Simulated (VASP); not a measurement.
# CsMgF3 (Pm-3m) in VASP: a series of runs, part 2 of 2

VASP 6.6.1. The steps go on from the part before.

**3. Single point, PBEsol+D3(BJ)**

The input, INCAR:

```
SYSTEM = CsMgF3
ALGO = Normal
EDIFF = 1E-6
ENCUT = 600
GGA = PS
GGA_COMPAT = .FALSE.
ISIF = 2
ISMEAR = 0
IVDW = 12
LASPH = .TRUE.
LCHARG = .FALSE.
LREAL = .FALSE.
LWAVE = .FALSE.
NBANDS = 24
NELM = 120
PREC = Accurate
SIGMA = 0.01
```

The input, KPOINTS:

```
k-points
0
G
  4 4 4
  0 0 0
```

The input, POSCAR:

```
CsMgF3
1.0
    4.2523070000      0.0000000000      0.0000000000
    0.0000000000      4.2523070000      0.0000000000
    0.0000000000      0.0000000000      4.2523070000
Cs Mg F
1 1 3
Direct
    0.0000000000      0.0000000000      0.0000000000
    0.5000000000      0.5000000000      0.5000000000
    0.0000000000      0.5000000000      0.5000000000
    0.5000000000      0.0000000000      0.5000000000
    0.5000000000      0.5000000000      0.0000000000
```

Potentials or basis: VASP PAW PBE potentials, release 64 (Cs_sv, Mg, F).

Launch:

```sh
$ cat potpaw_PBE.64/Cs_sv/POTCAR potpaw_PBE.64/Mg/POTCAR potpaw_PBE.64/F/POTCAR > POTCAR
$ mpirun -np 1 vasp_std > vasp.out
```

OUTCAR:

```text
SYSTEM = CsMgF3
   EDIFF = 1E-6
   ENCUT = 600
   GGA = PS
   ISIF = 2
   ISMEAR = 0
   IVDW = 12
   LASPH = .TRUE.
   LREAL = .FALSE.
   NELM = 120
   PREC = Accurate
 IVDW          = 12

 ion  position               nearest neighbor table
   1  0.000  0.000  0.000-
   2  0.500  0.500  0.500-   3 2.13   4 2.13   5 2.13   5 2.13   4 2.13   3 2.13
   3  0.000  0.500  0.500-   2 2.13   2 2.13
   4  0.500  0.000  0.500-   2 2.13   2 2.13
   5  0.500  0.500  0.000-   2 2.13   2 2.13

  LATTYP: Found a simple cubic cell.
 ALAT       =     4.2523070000

  Lattice vectors:

 A1 = (   4.2523070000,   0.0000000000,   0.0000000000)
 A2 = (   0.0000000000,   4.2523070000,   0.0000000000)
 A3 = (   0.0000000000,   0.0000000000,   4.2523070000)

Analysis of symmetry for initial positions (statically):
=====================================================================
 Subroutine PRICEL returns:
 Original cell was already a primitive cell.

 Routine SETGRP: Setting up the symmetry group for a
 simple cubic supercell.

 Subroutine GETGRP returns: Found 48 space group operations
 (whereof 48 operations were pure point group operations)
 out of a pool of 48 trial point group operations.

The static configuration has the point symmetry O_h .

Analysis of symmetry for dynamics (positions and initial velocities):
=====================================================================
 Subroutine PRICEL returns:
 Original cell was already a primitive cell.

 Routine SETGRP: Setting up the symmetry group for a
 simple cubic supercell.

 Subroutine GETGRP returns: Found 48 space group operations
 (whereof 48 operations were pure point group operations)
 out of a pool of 48 trial point group operations.

[... 107 lines left out ...]
   EFERMI_NEDOS =   21; number of points for ismear=-14 and -15
   IALGO  =     38    algorithm
   IMIX   =      4    mixing-type and parameters
     AMIX     =   0.40;   BMIX     =  1.00
     AMIX_MAG =   1.60;   BMIX_MAG =  1.00
  volume/ion in A,a.u.               =      15.38       103.78
  Fermi-wavevector in a.u.,A,eV,Ry     =   1.222269  2.309754 20.326316  1.493942
  Thomas-Fermi vector in A             =   2.357422
   LORBIT       =      0    0 simple, 1 ext, 2 COOP (PROOUT), +10 PAW based schemes
   GGA     = PS    functional components
   LHFCALC =     F    Hartree Fock is set to
   AEXX    =    0.0000 exact exchange contribution
   IVDW    =    12    specifies the selected vdW correction
   LEPSILON=     F    determine dielectric tensor
   LRPA    =     F    only Hartree local field effects (RPA)
 non-spin polarized calculation
 Gauss-broadening in eV      SIGMA  =   0.01
  energy-cutoff  :      600.00
  volume of cell :       76.89
 maximum number of plane-waves:      2612
 NGX is ok and might be reduce to    36
   NGX = 17   NGY = 17   NGZ = 17

 number of electron      32.0000038 magnetization

 Free energy of the ion-electron system (eV)
  ---------------------------------------------------
  ext. energy  EPLUGINS =         0.00000000
  ---------------------------------------------------
  free energy    TOTEN  =       -24.57547207 eV

  energy without entropy =      -24.57547207  energy(sigma->0) =      -24.57547207

 E-fermi :  -1.1769     XC(G=0):  -9.8948

 val. band max:       -1.2503425062   @ k =   0.0000   0.0000   0.0000
 cond. band min:       5.2588575001   @ k =   0.0000   0.0000   0.0000
 fundamental gap:      6.5092000062
 Fermi energy:        -1.1768856089

 k-point     1 :       0.0000    0.0000    0.0000
  band No.  band energies     occupation
      1     -21.1015      2.00000
      2     -20.5028      2.00000
      3     -20.5028      2.00000
      4     -17.9006      2.00000
      5      -5.4254      2.00000
      6      -5.4254      2.00000
[... 259 lines left out ...]
     23      14.0881      0.00000
     24      14.0881      0.00000

------------------------ aborting loop because EDIFF is reached ----------------------------------------

 Edisp (eV)   -0.76012

 E8    (eV) :    -0.5240

  FORCE on cell =-STRESS in cart. coord.  units (eV):
  Direction    XX          YY          ZZ          XY          YZ          ZX
  --------------------------------------------------------------------------------------
  -------------------------------------------------------------------------------------
  Total      -2.50541    -2.50541    -2.50541    -0.00000    -0.00000    -0.00000
  in kB     -52.20549   -52.20549   -52.20549    -0.00000    -0.00000    -0.00000
  external pressure =      -52.21 kB  Pullay stress =        0.00 kB

 VOLUME and BASIS-vectors are now :
 -----------------------------------------------------------------------------
  energy-cutoff  :      600.00
  volume of cell :       76.89
      direct lattice vectors                 reciprocal lattice vectors
     4.252307000  0.000000000  0.000000000     0.235166464  0.000000000  0.000000000
     0.000000000  4.252307000  0.000000000     0.000000000  0.235166464  0.000000000
     0.000000000  0.000000000  4.252307000     0.000000000  0.000000000  0.235166464

 POSITION                                       TOTAL-FORCE (eV/Angst)
 -----------------------------------------------------------------------------------
      0.00000      0.00000      0.00000         0.000000      0.000000      0.000000
      2.12615      2.12615      2.12615         0.000000      0.000000      0.000000
      0.00000      2.12615      2.12615         0.000000      0.000000      0.000000
      2.12615      0.00000      2.12615         0.000000      0.000000      0.000000
      2.12615      2.12615      0.00000         0.000000      0.000000      0.000000
 -----------------------------------------------------------------------------------
    total drift:                                0.000000      0.000000      0.000000

  FREE ENERGIE OF THE ION-ELECTRON SYSTEM (eV)
  ---------------------------------------------------
  free  energy   TOTEN  =       -25.3355938469 eV

  energy  without entropy=      -25.3355938469  energy(sigma->0) =      -25.33559385
```

stdout:

```text
POSCAR found type information on POSCAR CsMgF
 POSCAR found :  3 types and       5 ions
 scaLAPACK will be used
 -----------------------------------------------------------------------------
|                                                                             |
|                                                                             |
|     You enforced a specific xc type in the INCAR file but a different       |
|     I HOPE YOU KNOW WHAT YOU ARE DOING!                                     |
|                                                                             |
 -----------------------------------------------------------------------------

 LDA part: xc-table for (Slater+PW92), standard interpolation
 POSCAR, INCAR and KPOINTS ok, starting setup
 FFT: planning ... GRIDC
 FFT: planning ... GRID_SOFT
 FFT: planning ... GRID
 WAVECAR not read
 entering main loop
```

It took 24 s on 1 thread of AMD EPYC 7R13, shared host; peak memory 0.23 GiB.

Results:

```
Free energy                : -25.3356 eV
Pressure                   : -5.2 GPa
Band gap on the k mesh     : 6.51 eV
Dispersion energy per atom : -0.152 eV
```

Caveat: three body term missing; the cell stands under tension; the PAW data sets were made with another functional, which shifts forces and pressure a little; spin-orbit coupling is left out, which moves the levels of the heavy elements.

**4. Single point, PBEsol+D3(BJ)**

The input, INCAR:

```
SYSTEM = CsMgF3
PREC = Accurate ; ENCUT = 600
EDIFF = 1E-6 ; ISMEAR = 0
SIGMA = 0.01 ; LREAL = .False.
LASPH = .True. ; NELM = 120
ALGO = Normal ; ISIF = 2
LWAVE = .False. ; LCHARG = .False.
GGA = PS ; IVDW = 12
NBANDS = 24 ; GGA_COMPAT = .False.
```

The input, KPOINTS:

```
Automatic mesh
0
Gamma
  5 5 5
  0 0 0
```

POSCAR is that of step 3.

Potentials or basis: VASP PAW PBE potentials, release 64 (Cs_sv, Mg, F).

Launch:

```sh
$ cat potpaw_PBE.64/Cs_sv/POTCAR potpaw_PBE.64/Mg/POTCAR potpaw_PBE.64/F/POTCAR > POTCAR
$ mpirun -np 1 vasp_std > vasp.out
```

OUTCAR:

```text
SYSTEM = CsMgF3
   PREC = Accurate
   ENCUT = 600
   EDIFF = 1E-6
   ISMEAR = 0
   LREAL = .False.
   LASPH = .True.
   NELM = 120
   ISIF = 2
   GGA = PS
   IVDW = 12
 IVDW          = 12

 ion  position               nearest neighbor table
   1  0.000  0.000  0.000-
   2  0.500  0.500  0.500-   3 2.13   4 2.13   5 2.13   5 2.13   4 2.13   3 2.13
   3  0.000  0.500  0.500-   2 2.13   2 2.13
   4  0.500  0.000  0.500-   2 2.13   2 2.13
[... 461 lines left out ...]
  Direction    XX          YY          ZZ          XY          YZ          ZX
  --------------------------------------------------------------------------------------
  -------------------------------------------------------------------------------------
  Total      -2.49399    -2.49399    -2.49399    -0.00000     0.00000    -0.00000
  in kB     -51.96754   -51.96754   -51.96754    -0.00000     0.00000    -0.00000
  external pressure =      -51.97 kB  Pullay stress =        0.00 kB

 VOLUME and BASIS-vectors are now :
 -----------------------------------------------------------------------------
  energy-cutoff  :      600.00
  volume of cell :       76.89
      direct lattice vectors                 reciprocal lattice vectors
     4.252307000  0.000000000  0.000000000     0.235166464  0.000000000  0.000000000
     0.000000000  4.252307000  0.000000000     0.000000000  0.235166464  0.000000000
     0.000000000  0.000000000  4.252307000     0.000000000  0.000000000  0.235166464

 POSITION                                       TOTAL-FORCE (eV/Angst)
 -----------------------------------------------------------------------------------
      0.00000      0.00000      0.00000         0.000000      0.000000      0.000000
      2.12615      2.12615      2.12615         0.000000      0.000000      0.000000
      0.00000      2.12615      2.12615         0.000000      0.000000      0.000000
      2.12615      0.00000      2.12615         0.000000      0.000000      0.000000
      2.12615      2.12615      0.00000         0.000000      0.000000      0.000000
 -----------------------------------------------------------------------------------
    total drift:                                0.000000      0.000000      0.000000

  FREE ENERGIE OF THE ION-ELECTRON SYSTEM (eV)
  ---------------------------------------------------
  free  energy   TOTEN  =       -25.3355920094 eV

  energy  without entropy=      -25.3355920094  energy(sigma->0) =      -25.33559201
```

Run time: 25 s. Hardware: 1 thread of AMD EPYC 7R13, shared host; peak memory 0.22 GiB.

What came out:

```yaml
Free_energy: -25.3356 eV
Pressure: -5.2 GPa
Band_gap_on_the_k_mesh: 6.51 eV
Dispersion_energy_per_atom: -0.152 eV
```

Levels at points of the mesh, in eV from the valence-band top:
| k point | band 13 | band 14 | band 15 | band 16 | band 17 | band 18 | band 19 | band 20 |
| --- | --- | --- | --- | --- | --- | --- | --- | --- |
| (0.00, 0.00, 0.00) | -0.67 | 0.00 | 0.00 | 0.00 | 6.51 | 8.48 | 8.48 | 11.26 |

Caveat: three body term missing; the cell stands under tension; the PAW data sets were made with another functional, which shifts forces and pressure a little; spin-orbit coupling is left out, which moves the levels of the heavy elements.

**5. The runs side by side**

```tsv
k mesh	gap on the mesh (eV)	pressure (GPa)
3 × 3 × 3	6.51	-5.2
4 × 4 × 4	6.51	-5.2
5 × 5 × 5	6.51	-5.2
```

Alike in all rows: task single point; level PBEsol+D3(BJ); potentials or basis VASP PAW PBE potentials, release 64 (Cs_sv, Mg, F); no spin polarisation; cell as given; cutoff (eV) 600; smearing gaussian 0.01 eV.

Caveats: some runs use coarse meshes; three body term missing; the PAW data sets were made with another functional, which shifts forces and pressure a little; spin-orbit coupling is left out, which moves the levels of the heavy elements; the cell stands under tension (at least some runs).

Absolute energies hang on the potentials; compare differences alone.
